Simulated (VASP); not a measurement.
# Al2Pd (Fm-3m) in VASP: single point with PBEsol

Aim: the single point of Al2Pd with PBEsol.

Program: VASP 6.6.1. These are calculated values, not measurements. Logs are shortened: lines on timing, memory, paths and dates and some standing lists are left out, and cuts for length are marked.

## (1) The cell of the first run

Symmetry: Fm-3m, No. 225, cubic system. The conventional cell has a = 5.899 Å, b = 5.899 Å, c = 5.899 Å, α = 90.00°, β = 90.00°, γ = 90.00°. Within 3.4 Å of Al (site symmetry -43m) lie 4 Pd at 2.55 Å and 6 Al at 2.95 Å. Pd (site symmetry m-3m) has 8 Al at 2.55 Å within 3.4 Å.

## (2) Single point, PBEsol

INCAR

```
ALGO = Normal
EDIFF = 1E-6
ENCUT = 500
GGA = PS
GGA_COMPAT = False
ISIF = 2
ISMEAR = 0
LASPH = True
LCHARG = False
LREAL = False
LWAVE = False
NBANDS = 15
NELM = 120
PREC = Accurate
SIGMA = 0.15
```

KPOINTS

```
k-points
0
Gamma
  6 6 6
```

POSCAR

```
Al2Pd
1.0
    0.0000000000      2.9495355700      2.9495355700
    2.9495355700      0.0000000000      2.9495355700
    2.9495355700      2.9495355700      0.0000000000
Al Pd
2 1
Direct
    0.2500000000      0.2500000000      0.2500000000
    0.7500000000      0.7500000000      0.7500000000
    0.0000000000      0.0000000000      0.0000000000
```

Potentials or basis: VASP PAW PBE potentials, release 64 (Al, Pd).

Started as:

```bash
$ cat potpaw_PBE.64/Al/POTCAR potpaw_PBE.64/Pd/POTCAR > POTCAR
$ mpirun -np 1 vasp_std > vasp.out
```

OUTCAR:

```text
EDIFF = 1E-6
   ENCUT = 500
   GGA = PS
   ISIF = 2
   ISMEAR = 0
   LASPH = True
   LREAL = False
   NELM = 120
   PREC = Accurate

 ion  position               nearest neighbor table
   1  0.250  0.250  0.250-   3 2.55   3 2.55   3 2.55   3 2.55   2 2.95   2 2.95   2 2.95   2 2.95
                             2 2.95   2 2.95
   2  0.750  0.750  0.750-   3 2.55   3 2.55   3 2.55   3 2.55   1 2.95   1 2.95   1 2.95   1 2.95
                             1 2.95   1 2.95
   3  0.000  0.000  0.000-   2 2.55   2 2.55   2 2.55   1 2.55   2 2.55   1 2.55   1 2.55   1 2.55

  LATTYP: Found a face centered cubic cell.
 ALAT       =     5.8990711400

  Lattice vectors:

 A1 = (   0.0000000000,   2.9495355700,   2.9495355700)
 A2 = (   2.9495355700,   0.0000000000,   2.9495355700)
 A3 = (   2.9495355700,   2.9495355700,   0.0000000000)

Analysis of symmetry for initial positions (statically):
=====================================================================
 Subroutine PRICEL returns:
 Original cell was already a primitive cell.

 Routine SETGRP: Setting up the symmetry group for a
 face centered cubic supercell.

 Subroutine GETGRP returns: Found 48 space group operations
 (whereof 48 operations were pure point group operations)
 out of a pool of 48 trial point group operations.

The static configuration has the point symmetry O_h .

Analysis of symmetry for dynamics (positions and initial velocities):
=====================================================================
 Subroutine PRICEL returns:
 Original cell was already a primitive cell.

 Routine SETGRP: Setting up the symmetry group for a
 face centered cubic supercell.

 Subroutine GETGRP returns: Found 48 space group operations
 (whereof 48 operations were pure point group operations)
 out of a pool of 48 trial point group operations.

The dynamic configuration has the point symmetry O_h .

 Subroutine INISYM returns: Found 48 space group operations
 (whereof 48 operations are pure point group operations),
 and found     1 'primitive' translations

----------------------------------------------------------------------------------------

                                     Primitive cell

  volume of cell :      51.3205

  direct lattice vectors                    reciprocal lattice vectors
     0.000000000  2.949535570  2.949535570    -0.169518213  0.169518213  0.169518213
     2.949535570  0.000000000  2.949535570     0.169518213 -0.169518213  0.169518213
     2.949535570  2.949535570  0.000000000     0.169518213  0.169518213 -0.169518213

  length of vectors
     4.171273206  4.171273206  4.171273206     0.293614158  0.293614158  0.293614158

  position of ions in fractional coordinates (direct lattice)
     0.250000000  0.250000000  0.250000000
     0.750000000  0.750000000  0.750000000
     0.000000000  0.000000000  0.000000000

  ion indices of the primitive-cell ions
   primitive index   ion index
                 1           1
                 2           2
                 3           3

----------------------------------------------------------------------------------------

 KPOINTS: k-points

Automatic generation of k-mesh.
 Grid dimensions read from file:
 generate k-points for:    6    6    6

 Generating k-lattice:

  Cartesian coordinates                     Fractional coordinates (reciprocal lattice)
    -0.028253036  0.028253036  0.028253036     0.166666667  0.000000000  0.000000000
     0.028253036 -0.028253036  0.028253036     0.000000000  0.166666667  0.000000000
     0.028253036  0.028253036 -0.028253036     0.000000000  0.000000000  0.166666667

  Length of vectors
     0.048935693  0.048935693  0.048935693

  Shift w.r.t. Gamma in fractional coordinates (k-lattice)
     0.000000000  0.000000000  0.000000000

 Subroutine IBZKPT returns following result:
 ===========================================

 Found     16 irreducible k-points:

 Following reciprocal coordinates:
            Coordinates               Weight
  0.000000  0.000000  0.000000      1.000000
  0.166667  0.000000  0.000000      8.000000
  0.333333  0.000000  0.000000      8.000000
  0.500000  0.000000  0.000000      4.000000
  0.166667  0.166667  0.000000      6.000000
  0.333333  0.166667  0.000000     24.000000
[... 8 lines left out ...]
 -0.333333  0.333333  0.166667     24.000000
 -0.333333  0.500000  0.166667     12.000000
   k-points           NKPTS =     16   k-points in BZ     NKDIM =     16   number of bands    NBANDS=     15
   number of dos      NEDOS =    301   number of ions     NIONS =      3
   total plane-waves  NPLWV =  27000
   dimension x,y,z NGX =    30 NGY =   30 NGZ =   30
   dimension x,y,z NGXF=    60 NGYF=   60 NGZF=   60
   ions per type =               2   1
   NGX,Y,Z   is equivalent  to a cutoff of  11.96, 11.96, 11.96 a.u.
   NGXF,Y,Z  is equivalent  to a cutoff of  23.91, 23.91, 23.91 a.u.
 SYSTEM =  unknown system
   PREC   = accura    normal or accurate (medium, high low for compatibility)
   ISTART =      0    job   : 0-new  1-cont  2-samecut
   ICHARG =      2    charge: 1-file 2-atom 10-const
   ISPIN  =      1    spin polarized calculation?
   LNONCOLLINEAR =      F non collinear calculations
   LSORBIT =      F    spin-orbit coupling
   LASPH  =      T    aspherical Exc in radial PAW
   ENCUT  =  500.0 eV  36.75 Ry    6.06 a.u.   7.61  7.61  7.61*2*pi/ulx,y,z
   NELM   =    120;   NELMIN=  2; NELMDL= -5     # of ELM steps
   EDIFF  = 0.1E-05   stopping-criterion for ELM
   LREAL  =      F    real-space projection
   EDIFFG = 0.1E-04   stopping-criterion for IOM
   NSW    =      0    number of steps for IOM
   IBRION =     -1    ionic relax: 0-MD 1-quasi-New 2-CG
   NFREE  =      0    steps in history (QN), initial steepest desc. (CG)
   ISIF   =      2    stress and relaxation
   ISYM   =      2    0-nonsym 1-usesym 2-fastsym
   POTIM  = 0.5000    time-step for ionic-motion
   TEBEG  =    0.0;   TEEND  =   0.0 temperature during run
   PSTRESS=    0.0 pullay stress
   NELECT =      16.0000    total number of electrons
   NUPDOWN=      -1.0000    fix difference up-down
   EMIN   =  10.00;   EMAX   =-10.00  energy-range for DOS
   EFERMI =   0.00;   METHOD = LEGACY
   ISMEAR =     0;   SIGMA  =   0.15  broadening in eV -4-tet -1-fermi 0-gaus
   EFERMI_NEDOS =   21; number of points for ismear=-14 and -15
   IALGO  =     38    algorithm
   IMIX   =      4    mixing-type and parameters
     AMIX     =   0.40;   BMIX     =  1.00
     AMIX_MAG =   1.60;   BMIX_MAG =  1.00
  volume/ion in A,a.u.               =      17.11       115.44
  Fermi-wavevector in a.u.,A,eV,Ry     =   1.110072  2.097732 16.765916  1.232260
  Thomas-Fermi vector in A             =   2.246619
   LORBIT       =      0    0 simple, 1 ext, 2 COOP (PROOUT), +10 PAW based schemes
   GGA     = PS    functional components
   LHFCALC =     F    Hartree Fock is set to
   AEXX    =    0.0000 exact exchange contribution
   IVDW    =     0    specifies the selected vdW correction
   LEPSILON=     F    determine dielectric tensor
   LRPA    =     F    only Hartree local field effects (RPA)
 non-spin polarized calculation
 Gauss-broadening in eV      SIGMA  =   0.15
  energy-cutoff  :      500.00
  volume of cell :       51.32
 maximum number of plane-waves:      1315
   NGX = 15   NGY = 15   NGZ = 15

 number of electron      15.9999994 magnetization

 Free energy of the ion-electron system (eV)
  ---------------------------------------------------
  ext. energy  EPLUGINS =         0.00000000
  ---------------------------------------------------
  free energy    TOTEN  =       -15.97180279 eV

  energy without entropy =      -15.95009169  energy(sigma->0) =      -15.96094724

 E-fermi :   7.5493     XC(G=0): -10.7367

 val. band max:        7.5404111859   @ k =  -0.3333   0.3333   0.0000
 cond. band min:       7.5905686873   @ k =  -0.1667   0.1667   0.0000
 fundamental gap:      0.0501575014
 Fermi energy:         7.5492613389

 k-point     1 :       0.0000    0.0000    0.0000
  band No.  band energies     occupation
      1      -2.0076      2.00000
      2       2.7331      2.00000
      3       2.7331      2.00000
      4       2.7331      2.00000
      5       3.8478      2.00000
      6       3.8478      2.00000
      7      10.7730      0.00000
      8      11.5786      0.00000
      9      11.5786      0.00000
     10      11.5786      0.00000
     11      12.1191      0.00000
     12      12.1191      0.00000
     13      12.1191      0.00000
     14      14.0950      0.00000
     15      14.0950      0.00000

 k-point     2 :       0.1667    0.0000    0.0000
  band No.  band energies     occupation
      1      -1.6411      2.00000
      2       2.5476      2.00000
      3       2.8315      2.00000
      4       2.8315      2.00000
      5       3.8243      2.00000
      6       3.8243      2.00000
      7       8.3451      0.00000
      8      10.4585      0.00000
      9      10.4585      0.00000
     10      11.2208      0.00000
     11      13.0020      0.00000
     12      13.0020      0.00000
     13      13.4765      0.00000
     14      13.6749      0.00000
     15      13.6749      0.00000
[... 221 lines left out ...]
      3       2.7684      2.00000
      4       3.4403      2.00000
      5       3.6031      2.00000
      6       4.1689      2.00000
      7       4.4173      2.00000
      8       5.7975      2.00000
      9       7.0199      2.00000
     10      11.5814      0.00000
     11      12.3459      0.00000
     12      14.6890      0.00000
     13      14.6969      0.00000
     14      16.2180      0.00000
     15      17.2597      0.00000

 k-point    16 :      -0.3333    0.5000    0.1667
  band No.  band energies     occupation
      1       1.8124      2.00000
      2       1.8365      2.00000
      3       2.3459      2.00000
      4       3.5679      2.00000
      5       3.7472      2.00000
      6       4.2070      2.00000
      7       4.4846      2.00000
      8       5.3042      2.00000
      9       6.3455      2.00000
     10      11.1303      0.00000
     11      12.2441      0.00000
     12      13.8358      0.00000
     13      15.8676      0.00000
     14      17.8664      0.00000
     15      19.1163      0.00000

------------------------ aborting loop because EDIFF is reached ----------------------------------------

  FORCE on cell =-STRESS in cart. coord.  units (eV):
  Direction    XX          YY          ZZ          XY          YZ          ZX
  --------------------------------------------------------------------------------------
  -------------------------------------------------------------------------------------
  Total       -0.2044011     -0.2044011     -0.2044011     -0.0000000     -0.0000000      0.0000000
  in kB       -6.3812069     -6.3812069     -6.3812069     -0.0000000     -0.0000000      0.0000000
  external PRESSURE =      -6.3812069 kB  Pullay stress =       0.0000000 kB

 VOLUME and BASIS-vectors are now :
 -----------------------------------------------------------------------------
  energy-cutoff  :      500.00
  volume of cell :       51.32
      direct lattice vectors                 reciprocal lattice vectors
     0.000000000  2.949535570  2.949535570    -0.169518213  0.169518213  0.169518213
     2.949535570  0.000000000  2.949535570     0.169518213 -0.169518213  0.169518213
     2.949535570  2.949535570  0.000000000     0.169518213  0.169518213 -0.169518213

 POSITION                                       TOTAL-FORCE (eV/Angst)
 -----------------------------------------------------------------------------------
      1.47477      1.47477      1.47477         0.000000      0.000000      0.000000
      4.42430      4.42430      4.42430        -0.000000     -0.000000     -0.000000
      0.00000      0.00000      0.00000         0.000000      0.000000     -0.000000
 -----------------------------------------------------------------------------------
    total drift:                                0.000000     -0.000000     -0.000000

  FREE ENERGIE OF THE ION-ELECTRON SYSTEM (eV)
  ---------------------------------------------------
  free  energy   TOTEN  =       -15.9718027874 eV

  energy  without entropy=      -15.9500916888  energy(sigma->0) =      -15.96094724
```

It took 21 s on 1 thread of Intel Xeon 8259CL, shared host; peak memory 0.17 GiB.

What came out:

```
Free energy            : -15.9718 eV
Pressure               : -0.6 GPa
Band gap on the k mesh : zero (band 8 reaches 11.58 eV, above the bottom of band 9 at 6.13 eV)
```

Caveat: the PAW data sets were made with another functional, which shifts forces and pressure a little.
